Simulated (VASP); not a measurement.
# Lattice of TiGa3 across functionals and dispersion corrections, part 2 of 3

How close do the usual functionals, with and without dispersion, come to the cell of TiGa3? The start is a cell from a database of measured crystal structures.

VASP 6.6.1, plane waves and PAW; the level of theory is named at each step.

Still holding for the runs below: This run has no spin polarisation. Its electron count is odd, so without a moment it is a metal by construction.

So far. Step 2 (Relaxation with PBEsol): It ends with forces that vanish by symmetry and a pressure of -0.06 GPa. The volume lies -3.3 % from that of the database's start, which holds the thermal and zero-point expansion of its experiment. The conventional cell has a = 3.749 and c = 8.674 Å.

**3. Relaxation with LDA**

This step: LDA; plane waves and PAW (Ti_sv, Ga_d) (VASP 6.6.1).

LDA, the lowest rung, knows the local density alone.

INCAR reads:

```
SYSTEM = TiGa3
PREC = Accurate
ENCUT = 520
EDIFF = 1E-06
NELM = 100
ISMEAR = -1
SIGMA = 0.05
LREAL = .FALSE.
ALGO = Normal
GGA = CA
NBANDS = 31
LASPH = .TRUE.
LORBIT = 11
LWAVE = .FALSE.
LCHARG = .FALSE.
KPAR = 2
IBRION = 2
NSW = 60
ISIF = 3
EDIFFG = -0.01
```

POSCAR reads:

```
TiGa3
1.0
   -1.8975000000      1.8975000000      4.3740000000
    1.8975000000     -1.8975000000      4.3740000000
    1.8975000000      1.8975000000     -4.3740000000
Ti Ga
1 3
Direct
    0.0000000000      0.0000000000      0.0000000000
    0.5000000000      0.5000000000      0.0000000000
    0.7500000000      0.2500000000      0.5000000000
    0.2500000000      0.7500000000      0.5000000000
```

KPOINTS reads:

```
Automatic mesh
0
Gamma
10 10 10
0 0 0
```

Potentials, in the order of the species: Ti_sv and Ga_d (PBE family, release 64).

Command:

```console
$ mpirun -np 2 vasp_std
```

Output:

```text
[banner, memory and clock lines left out]
running    2 mpi-ranks, on    1 nodes
 distrk:  each k-point on    1 cores,    2 groups
 distr:  one band on    1 cores,    1 groups

 POSCAR found type information on POSCAR TiGa
 POSCAR found :  2 types and       4 ions
 [... a notice as in an earlier step ...]

 LDA part: xc-table for (Slater(with rela. corr.)+CA(PZ))
 , standard interpolation
 POSCAR, INCAR and KPOINTS ok, starting setup
 FFT: planning ... GRIDC
 FFT: planning ... GRID_SOFT
 FFT: planning ... GRID
 WAVECAR not read
 entering main loop
       N       E                     dE             d eps       ncg     rms          rms(c)
DAV:   1     0.404032646802E+03    0.40403E+03   -0.24871E+04  6464   0.301E+03
DAV:   2     0.274899610215E+02   -0.37654E+03   -0.36936E+03  6494   0.590E+02
DAV:   3    -0.206746045179E+02   -0.48165E+02   -0.47495E+02  7994   0.172E+02
DAV:   4    -0.232638519990E+02   -0.25892E+01   -0.25519E+01  9317   0.372E+01
DAV:   5    -0.233415307621E+02   -0.77679E-01   -0.77657E-01  8444   0.548E+00    0.110E+01
DAV:   6    -0.220140014944E+02    0.13275E+01   -0.22464E+01  7915   0.250E+01    0.624E+00
DAV:   7    -0.213170548032E+02    0.69695E+00   -0.80590E+00  7838   0.179E+01    0.292E+00
DAV:   8    -0.212239342031E+02    0.93121E-01   -0.89839E-01  6806   0.867E+00    0.729E-01
DAV:   9    -0.212154072177E+02    0.85270E-02   -0.92659E-02  8377   0.632E+00    0.289E-01
DAV:  10    -0.212156909128E+02   -0.28370E-03   -0.12108E-02  8012   0.124E+00    0.122E-01
DAV:  11    -0.212157151615E+02   -0.24249E-04   -0.15618E-03  9613   0.416E-01    0.706E-02
DAV:  12    -0.212157009552E+02    0.14206E-04   -0.21838E-04  9483   0.424E-01    0.251E-02
DAV:  13    -0.212157070644E+02   -0.61092E-05   -0.12697E-04 11671   0.209E-01    0.549E-03
DAV:  14    -0.212157105534E+02   -0.34889E-05   -0.45139E-05  7706   0.174E-01    0.438E-03
DAV:  15    -0.212157103235E+02    0.22989E-06   -0.57884E-06  6718   0.834E-02
   1 F= -.21215710E+02 E0= -.21209476E+02  d E =-.212157E+02
 curvature:   0.00 expect dE= 0.000E+00 dE for cont linesearch  0.000E+00
 trial: gam= 0.00000 g(F)=  0.909E-47 g(S)=  0.277E+00 ort = 0.000E+00 (trialstep = 0.100E+01)
 search vector abs. value=  0.277E+00
 bond charge predicted
       N       E                     dE             d eps       ncg     rms          rms(c)
DAV:   1    -0.278304247341E+02   -0.66147E+01   -0.99643E+01  8067   0.116E+02    0.175E+01
DAV:   2    -0.223828451350E+02    0.54476E+01   -0.22304E+01  8296   0.661E+01    0.611E+00
DAV:   3    -0.216651235925E+02    0.71772E+00   -0.38954E+00  9443   0.166E+01    0.394E+00
DAV:   4    -0.213089201170E+02    0.35620E+00   -0.12455E+00  8860   0.117E+01    0.156E+00
DAV:   5    -0.212865334176E+02    0.22387E-01   -0.14446E-01  9002   0.350E+00    0.109E+00
DAV:   6    -0.212816770321E+02    0.48564E-02   -0.31983E-02  8399   0.224E+00    0.351E-01
DAV:   7    -0.212802397817E+02    0.14373E-02   -0.84116E-03  9673   0.252E+00    0.818E-02
DAV:   8    -0.212802375305E+02    0.22513E-05   -0.10445E-03  8128   0.286E-01    0.275E-02
DAV:   9    -0.212802326698E+02    0.48607E-05   -0.91218E-05  8167   0.171E-01    0.851E-03
DAV:  10    -0.212802327943E+02   -0.12450E-06   -0.19162E-05  7337   0.157E-01    0.558E-03
DAV:  11    -0.212802327803E+02    0.13967E-07   -0.56844E-06  6999   0.284E-02
   2 F= -.21280233E+02 E0= -.21275084E+02  d E =-.645225E-01
[...]
3 F= -.21309685E+02 E0= -.21304178E+02  d E =-.939745E-01
[...]
4 F= -.21309634E+02 E0= -.21304114E+02  d E =-.939240E-01
[...]
5 F= -.21309666E+02 E0= -.21304159E+02  d E =-.316154E-04
[...]
6 F= -.21309682E+02 E0= -.21304185E+02  d E =-.474265E-04
 curvature:  -0.17 expect dE=-0.838E-05 dE for cont linesearch -0.427E-05
 ZBRENT: increasing intervall
 opt :   2.8808  next Energy=   -21.309696 (dE=-0.618E-04)
 bond charge predicted
       N       E                     dE             d eps       ncg     rms          rms(c)
DAV:   1    -0.213098498595E+02   -0.16802E-03   -0.32602E-03  7533   0.621E-01    0.838E-02
DAV:   2    -0.213097455395E+02    0.10432E-03   -0.48510E-04  7395   0.290E-01    0.419E-02
DAV:   3    -0.213097120729E+02    0.33467E-04   -0.11388E-04  8299   0.103E-01    0.261E-02
DAV:   4    -0.213096968076E+02    0.15265E-04   -0.52674E-05  9488   0.588E-02    0.701E-03
DAV:   5    -0.213096967254E+02    0.82183E-07   -0.79597E-06  7039   0.333E-02
   7 F= -.21309697E+02 E0= -.21304220E+02  d E =-.623603E-04
 curvature:  -0.58 expect dE=-0.317E-05 dE for cont linesearch -0.237E-10
 trial: gam=-0.05835 g(F)=  0.106E-46 g(S)=  0.548E-05 ort = 0.236E-07 (trialstep = 0.132E+01)
 search vector abs. value=  0.553E-05
 reached required accuracy - stopping structural energy minimisation
```

Wall time 11 min (2 MPI ranks of AMD EPYC 9R14 (Zen 4), shared host); peak memory 0.58 GiB.

Parts of OUTCAR (step 3):

```text
The static configuration has the point symmetry D_4h.

 Found    102 irreducible k-points:

   NELECT =      51.0000    total number of electrons

 E-fermi :   7.9678

 k-point     1 :       0.0000    0.0000    0.0000
  band No.  band energies     occupation
    ...
     21       3.9327      2.00000
     22       4.6591      2.00000
     23       6.6357      2.00000
     24       6.6357      2.00000
     25       6.7216      2.00000
     26       8.7259      0.00000
     27       9.1864      0.00000
     28      10.2812      0.00000
     29      10.2812      0.00000
     30      11.3267      0.00000
    ...

 k-point     2 :       0.1000   -0.0000    0.0000
  band No.  band energies     occupation
    ...
     21       3.5967      2.00000
     22       5.0126      2.00000
     23       5.9217      2.00000
     24       6.6074      2.00000
     25       6.7326      2.00000
     26       8.6832      0.00000
     27       9.4030      0.00000
     28       9.8412      0.00000
     29      10.8161      0.00000
     30      10.8754      0.00000
    ...

  Total       -0.0083518     -0.0083518     -0.0177505      0.0000000      0.0000000      0.0000000
  in kB       -0.2266956     -0.2266956     -0.4818059      0.0000000      0.0000000      0.0000000
  external PRESSURE =      -0.3117323 kB  Pullay stress =       0.0000000 kB

  energy-cutoff  :      520.00
  volume of cell :       59.03
      direct lattice vectors                 reciprocal lattice vectors
    -1.852642360  1.852642360  4.299387496     0.000000000  0.269884793  0.116295635
     1.852642360 -1.852642360  4.299387496     0.269884793  0.000000000  0.116295635
     1.852642360  1.852642360 -4.299387496     0.269884793  0.269884793  0.000000000

 POSITION                                       TOTAL-FORCE (eV/Angst)
 -----------------------------------------------------------------------------------
      0.00000      0.00000     -0.00000         0.000000      0.000000      0.000000
      0.00000      0.00000      4.29939         0.000000      0.000000      0.000000
      0.00000      1.85264      2.14969         0.000000     -0.000000      0.000000
      1.85264      0.00000      2.14969        -0.000000     -0.000000     -0.000000
 -----------------------------------------------------------------------------------
    total drift:                               -0.000000     -0.000000      0.000000

  FREE ENERGIE OF THE ION-ELECTRON SYSTEM (eV)
  ---------------------------------------------------
  free  energy   TOTEN  =       -21.3096967254 eV

  energy  without entropy=      -21.2987423839  energy(sigma->0) =      -21.30421955

 total charge
# of ion       s       p       d       tot
------------------------------------------
    1        2.154   6.117   2.079  10.350
    2        0.993   0.800   9.999  11.792
    3        0.905   0.854   9.992  11.751
    4        0.905   0.854   9.992  11.751
--------------------------------------------------
tot          4.958   8.625  32.062  45.645

[... 8 parts as in an earlier step ...]

[... 5 further parts left out ...]
```

The PAW data sets were made with PBE, though LDA sets exist; this is a small mismatch.

Relaxation path:

```
step  energy less that of the first step (eV)  largest force (eV/Å)  pressure (GPa)  volume (Å³)
   1                                   0.0000                0.0000           -6.98        62.99
   2                                  -0.0645                0.0000            4.74        56.94
   3                                  -0.0940                0.0000            0.10        58.99
   4                                  -0.0939                0.0000           -0.42        59.07
   5                                  -0.0940                0.0000           -0.10        59.06
   6                                  -0.0940                0.0000           -0.09        59.05
   7                                  -0.0940                0.0000           -0.03        59.03
```

```
conventional cell, symmetrised  before  after  change
                         a (Å)   3.795  3.705  -2.4 %
                         b (Å)   3.795  3.705  -2.4 %
                         c (Å)   8.748  8.599  -1.7 %
              volume (Å³/atom)   15.75  14.76  -6.3 %
```

Final coordinates:

```cif
data_structure
_symmetry_space_group_name_H-M 'P 1'
_symmetry_Int_Tables_number 1
_cell_length_a 5.0348
_cell_length_b 5.0348
_cell_length_c 5.0348
_cell_angle_alpha 136.819
_cell_angle_beta 136.819
_cell_angle_gamma 62.716
_cell_volume 59.03
loop_
_atom_site_label
_atom_site_type_symbol
_atom_site_fract_x
_atom_site_fract_y
_atom_site_fract_z
_atom_site_occupancy
Ti1 Ti 0.00000 0.00000 0.00000 1
Ga2 Ga 0.50000 0.50000 0.00000 1
Ga3 Ga 0.75000 0.25000 0.50000 1
Ga4 Ga 0.25000 0.75000 0.50000 1
```

This step gave:

```
free energy (TOTEN)             : -21.31 eV
energy at zero smearing         : -21.30 eV
Fermi energy                    : 7.968 eV
pressure                        : -0.03117 GPa
SCF cycles over all ionic steps : 58
```

It ends at 14.76 Å³/atom, -6.3 % from the start, with -0.03 GPa left. The conventional cell has a = 3.705 and c = 8.599 Å.

**4. Relaxation with PBE**

This step: PBE; plane waves and PAW (Ti_sv, Ga_d) (VASP 6.6.1).

PBE, the usual starting point, adds the gradient of the density.

INCAR, as its differences from that of step 3:

```diff
@@ -9,3 +9,3 @@
 ALGO = Normal
-GGA = CA
+GGA = PE
 NBANDS = 31
```

POSCAR is that of step 3.

KPOINTS is that of step 3.

Command:

```console
$ mpirun -np 2 vasp_std
```

Output:

```text
[banner, memory and clock lines left out]
running    2 mpi-ranks, on    1 nodes
[...]
LDA part: xc-table for (Slater+PW92), standard interpolation
 POSCAR, INCAR and KPOINTS ok, starting setup
[...]
entering main loop
       N       E                     dE             d eps       ncg     rms          rms(c)
DAV:   1     0.406210720087E+03    0.40621E+03   -0.24950E+04  6465   0.302E+03
DAV:   2     0.307596749089E+02   -0.37545E+03   -0.36828E+03  6471   0.592E+02
DAV:   3    -0.171971178778E+02   -0.47957E+02   -0.47318E+02  8058   0.170E+02
DAV:   4    -0.197613639629E+02   -0.25642E+01   -0.25274E+01  9287   0.368E+01
[...]
DAV:  13    -0.180325071945E+02   -0.11055E-04   -0.96071E-05 10011   0.132E-01    0.623E-03
DAV:  14    -0.180325074485E+02   -0.25401E-06   -0.25159E-05  7693   0.129E-01    0.313E-03
DAV:  15    -0.180325071528E+02    0.29577E-06   -0.38971E-06  6549   0.902E-02
   1 F= -.18032507E+02 E0= -.18026388E+02  d E =-.180325E+02
[... from here on, the cycles between the ionic steps are left out ...]
   2 F= -.18035875E+02 E0= -.18029684E+02  d E =-.336825E-02
   3 F= -.18036418E+02 E0= -.18030248E+02  d E =-.391078E-02
   4 F= -.18036385E+02 E0= -.18030218E+02  d E =-.387746E-02
   5 F= -.18036415E+02 E0= -.18030247E+02  d E =-.390787E-02
   6 F= -.18036408E+02 E0= -.18030239E+02  d E =-.390043E-02
   7 F= -.18036610E+02 E0= -.18030502E+02  d E =-.201938E-03
   8 F= -.18036647E+02 E0= -.18030569E+02  d E =-.238995E-03
[...]
reached required accuracy - stopping structural energy minimisation
```

Wall time 12 min (2 MPI ranks); peak memory 0.68 GiB.

From OUTCAR (step 4):

```text
  Total        0.0121078      0.0121078      0.0385318      0.0000000      0.0000000      0.0000000
  in kB        0.3039542      0.3039542      0.9673021      0.0000000      0.0000000      0.0000000
  external PRESSURE =       0.5250702 kB  Pullay stress =       0.0000000 kB

 POSITION                                       TOTAL-FORCE (eV/Angst)
 -----------------------------------------------------------------------------------
      0.00000      0.00000      0.00000        -0.000000      0.000000     -0.000000
      0.00000      0.00000      4.40955        -0.000000      0.000000     -0.000000
      0.00000      1.90220      2.20478         0.000000     -0.000000      0.000000
      1.90220      0.00000      2.20478        -0.000000      0.000000      0.000000
 -----------------------------------------------------------------------------------
    total drift:                               -0.000000     -0.000000      0.000000

  FREE ENERGIE OF THE ION-ELECTRON SYSTEM (eV)
  ---------------------------------------------------
  free  energy   TOTEN  =       -18.0366465819 eV

  energy  without entropy=      -18.0244918902  energy(sigma->0) =      -18.03056924

[... 2 parts as in an earlier step ...]

[... 2 further parts left out ...]
[key lines of the parts left out:]
E-fermi :   7.5070
```

Relaxation path:

```
step  energy less that of the first step (eV)  largest force (eV/Å)  pressure (GPa)  volume (Å³)
   1                                   0.0000                0.0000            1.35        62.99
   2                                  -0.0034                0.0000           -0.60        64.21
   3                                  -0.0039                0.0000           -0.20        63.87
   4                                  -0.0039                0.0000            0.23        63.79
   5                                  -0.0039                0.0000           -0.13        63.85
   6                                  -0.0039                0.0000            0.10        63.83
   7                                  -0.0041                0.0000            0.03        63.82
   8                                  -0.0041                0.0000            0.05        63.82
```

```
conventional cell, symmetrised  before  after  change
                         a (Å)   3.795  3.804  +0.2 %
                         b (Å)   3.795  3.804  +0.2 %
                         c (Å)   8.748  8.819  +0.8 %
              volume (Å³/atom)   15.75  15.96  +1.3 %
```

Final coordinates:

```
Ti Ga
1.0
    -1.90220    1.90220    4.40955
     1.90220   -1.90220    4.40955
     1.90220    1.90220   -4.40955
Ti Ga
1 3
Cartesian
  0.0000 0.0000 0.0000
  0.0000 0.0000 4.4096
  0.0000 1.9022 2.2048
  1.9022 0.0000 2.2048
```

It ends at 15.96 Å³/atom, +1.3 % from the start, with 0.05 GPa left. The conventional cell has a = 3.804 and c = 8.819 Å.

**5. Relaxation with r2SCAN**

This step: r2SCAN; plane waves and PAW (Ti_sv, Ga_d) (VASP 6.6.1).

r2SCAN adds the kinetic-energy density, costs more than a GGA and is run with LASPH.

INCAR, as its differences from that of step 4:

```diff
@@ -9,5 +9,5 @@
 ALGO = Normal
-GGA = PE
+METAGGA = R2SCAN
+LASPH = .TRUE.
 NBANDS = 31
-LASPH = .TRUE.
 LORBIT = 11
```

POSCAR is that of step 4.

KPOINTS is that of step 4.

Command:

```console
$ mpirun -np 2 vasp_std
```

Output:

```text
[banner, memory and clock lines left out]
running    2 mpi-ranks, on    1 nodes
[...]
[... a notice as in an earlier step ...]

 LDA part: xc-table for (None), standard interpolation
 POSCAR, INCAR and KPOINTS ok, starting setup
[...]
entering main loop
       N       E                     dE             d eps       ncg     rms          rms(c)
DAV:   1     0.383604427353E+03    0.38360E+03   -0.25610E+04  6464   0.311E+03
DAV:   2    -0.397163930302E+01   -0.38758E+03   -0.38024E+03  6473   0.612E+02
DAV:   3    -0.541720964503E+02   -0.50200E+02   -0.49524E+02  8230   0.176E+02
DAV:   4    -0.569523360158E+02   -0.27802E+01   -0.27389E+01  9238   0.384E+01
[...]
DAV:  13    -0.488816176359E+02    0.30932E-04   -0.68580E-05 10085   0.903E-02    0.447E-03
DAV:  14    -0.488816103492E+02    0.72867E-05   -0.88705E-06  6934   0.638E-02    0.125E-03
DAV:  15    -0.488816110450E+02   -0.69574E-06   -0.11600E-06  4629   0.113E-02
   1 F= -.48881611E+02 E0= -.48875854E+02  d E =-.488816E+02
[... from here on, the cycles between the ionic steps are left out ...]
   2 F= -.48887956E+02 E0= -.48882615E+02  d E =-.634482E-02
   3 F= -.48889876E+02 E0= -.48884404E+02  d E =-.826458E-02
   4 F= -.48889860E+02 E0= -.48884374E+02  d E =-.824877E-02
   5 F= -.48889872E+02 E0= -.48884391E+02  d E =-.826071E-02
   6 F= -.48890036E+02 E0= -.48884609E+02  d E =-.164438E-03
 trial-energy change:   -0.000164  1 .order   -0.000170   -0.000274   -0.000066
 step:   1.3228(harm=  1.2306)  dis= 0.00000  next Energy=   -48.890050 (dE=-0.178E-03)
 reached required accuracy - stopping structural energy minimisation
```

Run time: 36 min. Hardware: 2 MPI ranks; peak memory 0.7 GiB; 70 min of CPU time.

Parts of OUTCAR (step 5):

```text
  Total       -0.0152493     -0.0152493      0.0317933      0.0000000      0.0000000      0.0000000
  in kB       -0.3948056     -0.3948056      0.8231305      0.0000000      0.0000000      0.0000000
  external PRESSURE =       0.0111731 kB  Pullay stress =       0.0000000 kB

 POSITION                                       TOTAL-FORCE (eV/Angst)
 -----------------------------------------------------------------------------------
      1.88230      1.88230      4.36657        -0.000000     -0.000000     -0.000000
      1.88230      1.88230      0.00000        -0.000000     -0.000000     -0.000000
      0.00000      1.88230      2.18329        -0.000000      0.000000      0.000000
      1.88230      0.00000      2.18329         0.000000      0.000000     -0.000000
 -----------------------------------------------------------------------------------
    total drift:                               -0.000000     -0.000000      0.000000

  FREE ENERGIE OF THE ION-ELECTRON SYSTEM (eV)
  ---------------------------------------------------
  free  energy   TOTEN  =       -48.8900361905 eV

  energy  without entropy=      -48.8791822614  energy(sigma->0) =      -48.88460923

[... 2 parts as in an earlier step ...]

[... 2 further parts left out ...]
[key lines of the parts left out:]
E-fermi :   7.7639
```

[end of part 2 of 3]

[Lines on the potential files, build, host, timing and source positions are cut from VASP's logs without a mark.]

[Logs are printed without paths, hosts, clocks, repeated set-up lines and the standing remarks that a program may print on its own settings, such as how far it seeks lower states.]

[Hosts, paths, dates, database ids (printed as entryN), source tags and the programs' standing remarks are cut or masked in the printed files.]

[A measured line is paired with the nearest computed mode of its activity, which favours agreement.]

[In band tables of VASP the shares of atoms and orbitals are scaled to a sum of 1 inside the atoms' spheres.]
